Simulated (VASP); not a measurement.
# YPb3 (Pm-3m) in VASP: single point with PBE

Aim: the single point of YPb3 with PBE.

Everything below comes from runs of VASP 6.6.1. Logs are shortened: lines on timing, memory, paths and dates and some standing lists are left out, and cuts for length are marked.

### 1 The structure

The structure is cubic, space group Pm-3m (No. 221). Conventional cell: a = 4.844 Å, b = 4.844 Å, c = 4.844 Å, α = 90.00°, β = 90.00°, γ = 90.00°. Y (site symmetry m-3m) has 12 Pb at 3.43 Å as nearest neighbours. Pb (site symmetry 4/mmm) is surrounded by 4 Y at 3.43 Å and 8 Pb at 3.43 Å.

### 2 Single point, PBE

Input file INCAR:

```
  ALGO = Normal
  EDIFF = 1E-7
  ENCUT = 520
  GGA = PE
  ISIF = 2
  ISMEAR = -1
  LASPH = T
  LCHARG = F
  LREAL = F
  LWAVE = F
  NBANDS = 34
  NELM = 80
  PREC = Accurate
  SIGMA = 0.1
```

Input file KPOINTS:

```
k-points
0
Gamma
  7 7 7
```

Input file POSCAR:

```
YPb3
1.0
    4.8438790000      0.0000000000      0.0000000000
    0.0000000000      4.8438790000      0.0000000000
    0.0000000000      0.0000000000      4.8438790000
Y Pb
1 3
Direct
    0.0000000000      0.0000000000      0.0000000000
    0.0000000000      0.5000000000      0.5000000000
    0.5000000000      0.0000000000      0.5000000000
    0.5000000000      0.5000000000      0.0000000000
```

Potentials or basis: VASP PAW PBE potentials, release 64 (Y_sv, Pb_d).

On the command line:

```
$ cat potpaw_PBE.64/Y_sv/POTCAR potpaw_PBE.64/Pb_d/POTCAR > POTCAR
$ mpirun -np 1 vasp_std > vasp.out
```

OUTCAR:

```text
EDIFF = 1E-7
   ENCUT = 520
   GGA = PE
   ISIF = 2
   ISMEAR = -1
   LASPH = T
   LREAL = F
   NELM = 80
   PREC = Accurate

 ion  position               nearest neighbor table
   1  0.000  0.000  0.000-   2 3.43   3 3.43   4 3.43   2 3.43   3 3.43   2 3.43   4 3.43   2 3.43
                             3 3.43   4 3.43   3 3.43   4 3.43
   2  0.000  0.500  0.500-   1 3.43   3 3.43   4 3.43   1 3.43   4 3.43   1 3.43   3 3.43   1 3.43
                             3 3.43   4 3.43   4 3.43   3 3.43
   3  0.500  0.000  0.500-   1 3.43   2 3.43   4 3.43   1 3.43   4 3.43   2 3.43   4 3.43   4 3.43
                             1 3.43   2 3.43   1 3.43   2 3.43
   4  0.500  0.500  0.000-   1 3.43   2 3.43   3 3.43   2 3.43   3 3.43   1 3.43   3 3.43   3 3.43
                             1 3.43   2 3.43   2 3.43   1 3.43

  LATTYP: Found a simple cubic cell.
 ALAT       =     4.8438790000

  Lattice vectors:

 A1 = (   4.8438790000,   0.0000000000,   0.0000000000)
 A2 = (   0.0000000000,   4.8438790000,   0.0000000000)
 A3 = (   0.0000000000,   0.0000000000,   4.8438790000)

Analysis of symmetry for initial positions (statically):
=====================================================================
 Subroutine PRICEL returns:
 Original cell was already a primitive cell.

 Routine SETGRP: Setting up the symmetry group for a
 simple cubic supercell.

 Subroutine GETGRP returns: Found 48 space group operations
 (whereof 48 operations were pure point group operations)
 out of a pool of 48 trial point group operations.

The static configuration has the point symmetry O_h .

Analysis of symmetry for dynamics (positions and initial velocities):
=====================================================================
 Subroutine PRICEL returns:
 Original cell was already a primitive cell.

 Routine SETGRP: Setting up the symmetry group for a
 simple cubic supercell.

 Subroutine GETGRP returns: Found 48 space group operations
 (whereof 48 operations were pure point group operations)
 out of a pool of 48 trial point group operations.

The dynamic configuration has the point symmetry O_h .

 Subroutine INISYM returns: Found 48 space group operations
 (whereof 48 operations are pure point group operations),
 and found     1 'primitive' translations

----------------------------------------------------------------------------------------

                                     Primitive cell

  volume of cell :     113.6527

[... 86 lines left out ...]
   NELM   =     80;   NELMIN=  2; NELMDL= -5     # of ELM steps
   EDIFF  = 0.1E-06   stopping-criterion for ELM
   LREAL  =      F    real-space projection
   EDIFFG = 0.1E-05   stopping-criterion for IOM
   NSW    =      0    number of steps for IOM
   IBRION =     -1    ionic relax: 0-MD 1-quasi-New 2-CG
   NFREE  =      0    steps in history (QN), initial steepest desc. (CG)
   ISIF   =      2    stress and relaxation
   ISYM   =      2    0-nonsym 1-usesym 2-fastsym
   POTIM  = 0.5000    time-step for ionic-motion
   TEBEG  =    0.0;   TEEND  =   0.0 temperature during run
   PSTRESS=    0.0 pullay stress
   NELECT =      53.0000    total number of electrons
   NUPDOWN=      -1.0000    fix difference up-down
   EMIN   =  10.00;   EMAX   =-10.00  energy-range for DOS
   EFERMI =   0.00;   METHOD = LEGACY
   ISMEAR =    -1;   SIGMA  =   0.10  broadening in eV -4-tet -1-fermi 0-gaus
   EFERMI_NEDOS =   21; number of points for ismear=-14 and -15
   IALGO  =     38    algorithm
   IMIX   =      4    mixing-type and parameters
     AMIX     =   0.40;   BMIX     =  1.00
     AMIX_MAG =   1.60;   BMIX_MAG =  1.00
  volume/ion in A,a.u.               =      28.41       191.74
  Fermi-wavevector in a.u.,A,eV,Ry     =   1.269522  2.399048 21.928314  1.611686
  Thomas-Fermi vector in A             =   2.402559
   LORBIT       =      0    0 simple, 1 ext, 2 COOP (PROOUT), +10 PAW based schemes
   GGA     = PE    functional components
   LHFCALC =     F    Hartree Fock is set to
   AEXX    =    0.0000 exact exchange contribution
   IVDW    =     0    specifies the selected vdW correction
   LEPSILON=     F    determine dielectric tensor
   LRPA    =     F    only Hartree local field effects (RPA)
 non-spin polarized calculation
  energy-cutoff  :      520.00
  volume of cell :      113.65
 maximum number of plane-waves:      3078
   NGX = 19   NGY = 19   NGZ = 19

 number of electron      53.0000032 magnetization

 Free energy of the ion-electron system (eV)
  ---------------------------------------------------
  ext. energy  EPLUGINS =         0.00000000
  ---------------------------------------------------
  free energy    TOTEN  =       -18.33089955 eV

  energy without entropy =      -18.27298648  energy(sigma->0) =      -18.30194302

 E-fermi :   7.1627     XC(G=0): -10.3747

 val. band max:        7.0263895153   @ k =   0.2857   0.2857   0.1429
 cond. band min:       7.1643736481   @ k =   0.4286   0.0000   0.0000
 fundamental gap:      0.1379841328
 Fermi energy:         7.1626648988

 k-point     1 :       0.0000    0.0000    0.0000
  band No.  band energies     occupation
      1     -36.4161      2.00000
      2     -16.3942      2.00000
      3     -16.3942      2.00000
      4     -16.3942      2.00000
      5      -9.9952      2.00000
      6      -9.9952      2.00000
[... 729 lines left out ...]
     33      12.5549      0.00000
     34      12.5792      0.00000

------------------------ aborting loop because EDIFF is reached ----------------------------------------

  FORCE on cell =-STRESS in cart. coord.  units (eV):
  Direction    XX          YY          ZZ          XY          YZ          ZX
  --------------------------------------------------------------------------------------
  -------------------------------------------------------------------------------------
  Total        1.2309325      1.2309325      1.2309325     -0.0000000      0.0000000     -0.0000000
  in kB       17.3526170     17.3526170     17.3526170     -0.0000000      0.0000000     -0.0000000
  external PRESSURE =      17.3526170 kB  Pullay stress =       0.0000000 kB

 VOLUME and BASIS-vectors are now :
 -----------------------------------------------------------------------------
  energy-cutoff  :      520.00
  volume of cell :      113.65
      direct lattice vectors                 reciprocal lattice vectors
     4.843879000  0.000000000  0.000000000     0.206446115  0.000000000  0.000000000
     0.000000000  4.843879000  0.000000000     0.000000000  0.206446115  0.000000000
     0.000000000  0.000000000  4.843879000     0.000000000  0.000000000  0.206446115

 POSITION                                       TOTAL-FORCE (eV/Angst)
 -----------------------------------------------------------------------------------
      0.00000      0.00000      0.00000         0.000000      0.000000      0.000000
      0.00000      2.42194      2.42194         0.000000      0.000000      0.000000
      2.42194      0.00000      2.42194         0.000000      0.000000      0.000000
      2.42194      2.42194      0.00000         0.000000      0.000000      0.000000
 -----------------------------------------------------------------------------------
    total drift:                                0.000000      0.000000      0.000000

  FREE ENERGIE OF THE ION-ELECTRON SYSTEM (eV)
  ---------------------------------------------------
  free  energy   TOTEN  =       -18.3308995527 eV

  energy  without entropy=      -18.2729864783  energy(sigma->0) =      -18.30194302
```

OSZICAR:

```text
N       E                     dE             d eps       ncg     rms          rms(c)
DAV:   1     0.601522538855E+03    0.60152E+03   -0.25830E+04  1360   0.182E+03
DAV:   2     0.355009843832E+02   -0.56602E+03   -0.55500E+03  1370   0.482E+02
DAV:   3    -0.162559218958E+02   -0.51757E+02   -0.51067E+02  1726   0.178E+02
DAV:   4    -0.188945083993E+02   -0.26386E+01   -0.26245E+01  2160   0.388E+01
DAV:   5    -0.189851918067E+02   -0.90683E-01   -0.90637E-01  2174   0.542E+00    0.187E+01
DAV:   6    -0.184060438905E+02    0.57915E+00   -0.10868E+00  1556   0.463E+00    0.127E+01
DAV:   7    -0.183590643279E+02    0.46980E-01   -0.10841E+00  2036   0.535E+00    0.341E+00
DAV:   8    -0.183476606394E+02    0.11404E-01   -0.53653E-01  1618   0.250E+00    0.871E-01
DAV:   9    -0.183321171555E+02    0.15543E-01   -0.14415E-01  1718   0.123E+00    0.283E-01
DAV:  10    -0.183309200752E+02    0.11971E-02   -0.79640E-03  1634   0.457E-01    0.369E-01
DAV:  11    -0.183309038112E+02    0.16264E-04   -0.18268E-03  2096   0.168E-01    0.137E-01
DAV:  12    -0.183309081282E+02   -0.43170E-05   -0.15716E-04  2108   0.508E-02    0.825E-02
DAV:  13    -0.183309009443E+02    0.71839E-05   -0.24850E-05  1724   0.196E-02    0.220E-02
DAV:  14    -0.183308997099E+02    0.12345E-05   -0.60646E-06  1708   0.105E-02    0.378E-03
DAV:  15    -0.183308993077E+02    0.40219E-06   -0.20258E-06  1996   0.473E-03    0.966E-03
DAV:  16    -0.183308995040E+02   -0.19635E-06   -0.22351E-07  1330   0.255E-03    0.311E-03
DAV:  17    -0.183308995527E+02   -0.48736E-07   -0.78337E-08   972   0.128E-03
   1 F= -.18330900E+02 E0= -.18301943E+02  d E =-.579131E-01
```

Wall time 50 s (1 thread of Intel Xeon Platinum 8488C (Sapphire Rapids), shared host); peak memory 0.25 GiB.

What came out:

```yaml
Free_energy: -18.3309 eV
Pressure: 1.7 GPa
Band_gap_on_the_k_mesh: none (metal or under the smearing width)
```
